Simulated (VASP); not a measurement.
# KAlO3 (Pm-3m) in VASP: single point with PBEsol

Aim: the single point of KAlO3 with PBEsol.

Program: VASP 6.6.1. These are calculated values, not measurements. Logs are shortened: lines on timing, memory, paths and dates and some standing lists are left out, and cuts for length are marked.

## (1) The cell of the first run

It takes space group Pm-3m (No. 221, cubic). Conventional cell: a = 3.867 Å, b = 3.867 Å, c = 3.867 Å, α = 90.00°, β = 90.00°, γ = 90.00°. Within 3.6 Å of K (site symmetry m-3m) lie 12 O at 2.73 Å and 8 Al at 3.35 Å. Within 2.6 Å of Al (site symmetry m-3m) lie 6 O at 1.93 Å. O (site symmetry 4/mmm) has 2 Al at 1.93 Å within 2.6 Å.

## (2) Single point, PBEsol

INCAR

```
SYSTEM = KAlO3
PREC = Accurate
ENCUT = 520
EDIFF = 1E-6
ISMEAR = -1
SIGMA = 0.1
LREAL = .FALSE.
LASPH = .TRUE.
NELM = 60
ALGO = Normal
ISIF = 2
LWAVE = .FALSE.
LCHARG = .FALSE.
GGA = PS
NBANDS = 23
```

KPOINTS

```
regular mesh
0
G
  6 6 6
  0 0 0
```

POSCAR

```
KAlO3
1.0
    3.8670140000      0.0000000000      0.0000000000
    0.0000000000      3.8670140000      0.0000000000
    0.0000000000      0.0000000000      3.8670140000
K Al O
1 1 3
Direct
    0.0000000000      0.0000000000      0.0000000000
    0.5000000000      0.5000000000      0.5000000000
    0.5000000000      0.5000000000      0.0000000000
    0.5000000000      0.0000000000      0.5000000000
    0.0000000000      0.5000000000      0.5000000000
```

Potentials or basis: VASP PAW PBE potentials, release 64 (K_sv, Al, O).

The run is started by

```bash
$ cat potpaw_PBE.64/K_sv/POTCAR potpaw_PBE.64/Al/POTCAR potpaw_PBE.64/O/POTCAR > POTCAR
$ mpirun -np 1 vasp_std > vasp.out
```

OUTCAR:

```text
SYSTEM = KAlO3
   PREC = Accurate
   ENCUT = 520
   EDIFF = 1E-6
   ISMEAR = -1
   LREAL = .FALSE.
   LASPH = .TRUE.
   NELM = 60
   ISIF = 2
   GGA = PS

 ion  position               nearest neighbor table
   1  0.000  0.000  0.000-   3 2.73   4 2.73   5 2.73   4 2.73   5 2.73   3 2.73   5 2.73   5 2.73
                             3 2.73   4 2.73   4 2.73   3 2.73   2 3.35   2 3.35   2 3.35   2 3.35
   2  0.500  0.500  0.500-   3 1.93   4 1.93   5 1.93   3 1.93   4 1.93   5 1.93   1 3.35   1 3.35
                             1 3.35   1 3.35   1 3.35   1 3.35   1 3.35   1 3.35
   3  0.500  0.500  0.000-   2 1.93   2 1.93   1 2.73   1 2.73   1 2.73   1 2.73
   4  0.500  0.000  0.500-   2 1.93   2 1.93   1 2.73   1 2.73   1 2.73   1 2.73
   5  0.000  0.500  0.500-   2 1.93   2 1.93   1 2.73   1 2.73   1 2.73   1 2.73

  LATTYP: Found a simple cubic cell.
 ALAT       =     3.8670140000

  Lattice vectors:

 A1 = (   3.8670140000,   0.0000000000,   0.0000000000)
 A2 = (   0.0000000000,   3.8670140000,   0.0000000000)
 A3 = (   0.0000000000,   0.0000000000,   3.8670140000)

Analysis of symmetry for initial positions (statically):
=====================================================================
 Subroutine PRICEL returns:
 Original cell was already a primitive cell.

 Routine SETGRP: Setting up the symmetry group for a
 simple cubic supercell.

 Subroutine GETGRP returns: Found 48 space group operations
 (whereof 48 operations were pure point group operations)
 out of a pool of 48 trial point group operations.

The static configuration has the point symmetry O_h .

Analysis of symmetry for dynamics (positions and initial velocities):
=====================================================================
 Subroutine PRICEL returns:
 Original cell was already a primitive cell.

 Routine SETGRP: Setting up the symmetry group for a
 simple cubic supercell.

 Subroutine GETGRP returns: Found 48 space group operations
 (whereof 48 operations were pure point group operations)
 out of a pool of 48 trial point group operations.

The dynamic configuration has the point symmetry O_h .

 Subroutine INISYM returns: Found 48 space group operations
 (whereof 48 operations are pure point group operations),
 and found     1 'primitive' translations

----------------------------------------------------------------------------------------

                                     Primitive cell

  volume of cell :      57.8265

  direct lattice vectors                    reciprocal lattice vectors
     3.867014000  0.000000000  0.000000000     0.258597460  0.000000000  0.000000000
     0.000000000  3.867014000  0.000000000     0.000000000  0.258597460  0.000000000
     0.000000000  0.000000000  3.867014000     0.000000000  0.000000000  0.258597460

  length of vectors
     3.867014000  3.867014000  3.867014000     0.258597460  0.258597460  0.258597460

  position of ions in fractional coordinates (direct lattice)
     0.000000000  0.000000000  0.000000000
     0.500000000  0.500000000  0.500000000
     0.500000000  0.500000000  0.000000000
     0.500000000  0.000000000  0.500000000
     0.000000000  0.500000000  0.500000000

  ion indices of the primitive-cell ions
   primitive index   ion index
                 1           1
                 2           2
                 3           3
                 4           4
                 5           5

----------------------------------------------------------------------------------------

 KPOINTS: regular mesh

Automatic generation of k-mesh.
 Grid dimensions read from file:
 generate k-points for:    6    6    6

 Generating k-lattice:

  Cartesian coordinates                     Fractional coordinates (reciprocal lattice)
     0.043099577  0.000000000  0.000000000     0.166666667  0.000000000  0.000000000
     0.000000000  0.043099577  0.000000000     0.000000000  0.166666667  0.000000000
     0.000000000  0.000000000  0.043099577     0.000000000  0.000000000  0.166666667

  Length of vectors
     0.043099577  0.043099577  0.043099577

  Shift w.r.t. Gamma in fractional coordinates (k-lattice)
     0.000000000  0.000000000  0.000000000

 Subroutine IBZKPT returns following result:
 ===========================================

 Found     20 irreducible k-points:

 Following reciprocal coordinates:
            Coordinates               Weight
  0.000000  0.000000  0.000000      1.000000
  0.166667  0.000000  0.000000      6.000000
  0.333333  0.000000  0.000000      6.000000
  0.500000  0.000000  0.000000      3.000000
  0.166667  0.166667  0.000000     12.000000
  0.333333  0.166667  0.000000     24.000000
[... 12 lines left out ...]
  0.500000  0.500000  0.333333      6.000000
  0.500000  0.500000  0.500000      1.000000
   k-points           NKPTS =     20   k-points in BZ     NKDIM =     20   number of bands    NBANDS=     23
   number of dos      NEDOS =    301   number of ions     NIONS =      5
   total plane-waves  NPLWV =  27000
   dimension x,y,z NGX =    30 NGY =   30 NGZ =   30
   dimension x,y,z NGXF=    60 NGYF=   60 NGZF=   60
   ions per type =               1   1   3
   NGX,Y,Z   is equivalent  to a cutoff of  12.90, 12.90, 12.90 a.u.
   NGXF,Y,Z  is equivalent  to a cutoff of  25.79, 25.79, 25.79 a.u.
 SYSTEM =  KAlO3
   PREC   = accura    normal or accurate (medium, high low for compatibility)
   ISTART =      0    job   : 0-new  1-cont  2-samecut
   ICHARG =      2    charge: 1-file 2-atom 10-const
   ISPIN  =      1    spin polarized calculation?
   LNONCOLLINEAR =      F non collinear calculations
   LSORBIT =      F    spin-orbit coupling
   LASPH  =      T    aspherical Exc in radial PAW
   ENCUT  =  520.0 eV  38.22 Ry    6.18 a.u.   7.19  7.19  7.19*2*pi/ulx,y,z
   NELM   =     60;   NELMIN=  2; NELMDL= -5     # of ELM steps
   EDIFF  = 0.1E-05   stopping-criterion for ELM
   LREAL  =      F    real-space projection
[... 7 lines left out ...]
   TEBEG  =    0.0;   TEEND  =   0.0 temperature during run
   PSTRESS=    0.0 pullay stress
   NELECT =      30.0000    total number of electrons
   NUPDOWN=      -1.0000    fix difference up-down
   EMIN   =  10.00;   EMAX   =-10.00  energy-range for DOS
   EFERMI =   0.00;   METHOD = LEGACY
   ISMEAR =    -1;   SIGMA  =   0.10  broadening in eV -4-tet -1-fermi 0-gaus
   EFERMI_NEDOS =   21; number of points for ismear=-14 and -15
   IALGO  =     38    algorithm
   IMIX   =      4    mixing-type and parameters
     AMIX     =   0.40;   BMIX     =  1.00
     AMIX_MAG =   1.60;   BMIX_MAG =  1.00
  volume/ion in A,a.u.               =      11.57        78.05
  Fermi-wavevector in a.u.,A,eV,Ry     =   1.315445  2.485831 23.543476  1.730397
  Thomas-Fermi vector in A             =   2.445628
   LORBIT       =      0    0 simple, 1 ext, 2 COOP (PROOUT), +10 PAW based schemes
   GGA     = PS    functional components
   LHFCALC =     F    Hartree Fock is set to
   AEXX    =    0.0000 exact exchange contribution
   IVDW    =     0    specifies the selected vdW correction
   LEPSILON=     F    determine dielectric tensor
   LRPA    =     F    only Hartree local field effects (RPA)
 non-spin polarized calculation
  energy-cutoff  :      520.00
  volume of cell :       57.83
 maximum number of plane-waves:      1596
 NGX is ok and might be reduce to    30
   NGX = 15   NGY = 15   NGZ = 15

 number of electron      30.0000022 magnetization

 Free energy of the ion-electron system (eV)
  ---------------------------------------------------
  ext. energy  EPLUGINS =         0.00000000
  ---------------------------------------------------
  free energy    TOTEN  =       -29.21887387 eV

  energy without entropy =      -29.05092056  energy(sigma->0) =      -29.13489721

 E-fermi :   1.5153     XC(G=0): -10.8449

 val. band max:        1.5096803516   @ k =   0.1667   0.1667   0.1667
 cond. band min:       1.5526729878   @ k =   0.1667   0.1667   0.0000
 fundamental gap:      0.0429926362
 Fermi energy:         1.5153124609

 k-point     1 :       0.0000    0.0000    0.0000
  band No.  band energies     occupation
      1     -24.6434      2.00000
      2     -15.8842      2.00000
      3     -14.0082      2.00000
      4     -14.0082      2.00000
      5      -8.3127      2.00000
      6      -8.3127      2.00000
[... 15 lines left out ...]
     22      12.1019      0.00000
     23      12.1019      0.00000

 k-point     2 :       0.1667    0.0000    0.0000
  band No.  band energies     occupation
      1     -24.6332      2.00000
      2     -15.8192      2.00000
      3     -14.1474      2.00000
      4     -14.0003      2.00000
      5      -8.2851      2.00000
      6      -8.2851      2.00000
[... 15 lines left out ...]
     22      12.5118      0.00000
     23      12.5118      0.00000

 k-point     3 :       0.3333    0.0000    0.0000
  band No.  band energies     occupation
      1     -24.6125      2.00000
      2     -15.6567      2.00000
      3     -14.4488      2.00000
      4     -13.9839      2.00000
      5      -8.2285      2.00000
      6      -8.2285      2.00000
[... 15 lines left out ...]
     22      13.4315      0.00000
     23      13.4315      0.00000
[... 391 lines left out ...]
 k-point    19 :       0.5000    0.5000    0.3333
  band No.  band energies     occupation
      1     -24.5528      2.00000
      2     -14.6330      2.00000
      3     -14.6217      2.00000
      4     -14.6217      2.00000
      5      -8.5158      2.00000
      6      -8.5158      2.00000
[... 15 lines left out ...]
     22      15.0447      0.00000
     23      15.1076      0.00000

 k-point    20 :       0.5000    0.5000    0.5000
  band No.  band energies     occupation
      1     -24.5467      2.00000
      2     -14.5906      2.00000
      3     -14.5906      2.00000
      4     -14.5906      2.00000
      5      -8.6010      2.00000
      6      -8.6010      2.00000
[... 15 lines left out ...]
     22      14.9456      0.00000
     23      15.6540      0.00000

------------------------ aborting loop because EDIFF is reached ----------------------------------------

  FORCE on cell =-STRESS in cart. coord.  units (eV):
  Direction    XX          YY          ZZ          XY          YZ          ZX
  --------------------------------------------------------------------------------------
  -------------------------------------------------------------------------------------
  Total       -1.9946613     -1.9946613     -1.9946613      0.0000000     -0.0000000      0.0000000
  in kB      -55.2652980    -55.2652980    -55.2652980      0.0000000     -0.0000000      0.0000000
  external PRESSURE =     -55.2652980 kB  Pullay stress =       0.0000000 kB

 VOLUME and BASIS-vectors are now :
 -----------------------------------------------------------------------------
  energy-cutoff  :      520.00
  volume of cell :       57.83
      direct lattice vectors                 reciprocal lattice vectors
     3.867014000  0.000000000  0.000000000     0.258597460  0.000000000  0.000000000
     0.000000000  3.867014000  0.000000000     0.000000000  0.258597460  0.000000000
     0.000000000  0.000000000  3.867014000     0.000000000  0.000000000  0.258597460

 POSITION                                       TOTAL-FORCE (eV/Angst)
 -----------------------------------------------------------------------------------
      0.00000      0.00000      0.00000         0.000000      0.000000      0.000000
      1.93351      1.93351      1.93351         0.000000      0.000000      0.000000
      1.93351      1.93351      0.00000         0.000000      0.000000      0.000000
      1.93351      0.00000      1.93351         0.000000      0.000000      0.000000
      0.00000      1.93351      1.93351         0.000000      0.000000      0.000000
 -----------------------------------------------------------------------------------
    total drift:                                0.000000      0.000000     -0.000000

  FREE ENERGIE OF THE ION-ELECTRON SYSTEM (eV)
  ---------------------------------------------------
  free  energy   TOTEN  =       -29.2188738693 eV

  energy  without entropy=      -29.0509205577  energy(sigma->0) =      -29.13489721
```

Wall time 44 s (1 thread of AMD EPYC 7R13, shared host); peak memory 0.15 GiB.

Results:

```
Free energy            : -29.2189 eV
Pressure               : -5.5 GPa
Band gap on the k mesh : zero (band 15 reaches 2.11 eV, above the bottom of band 16 at 1.19 eV)
```

Caveat: the PAW data sets were made with another functional, which shifts forces and pressure a little.
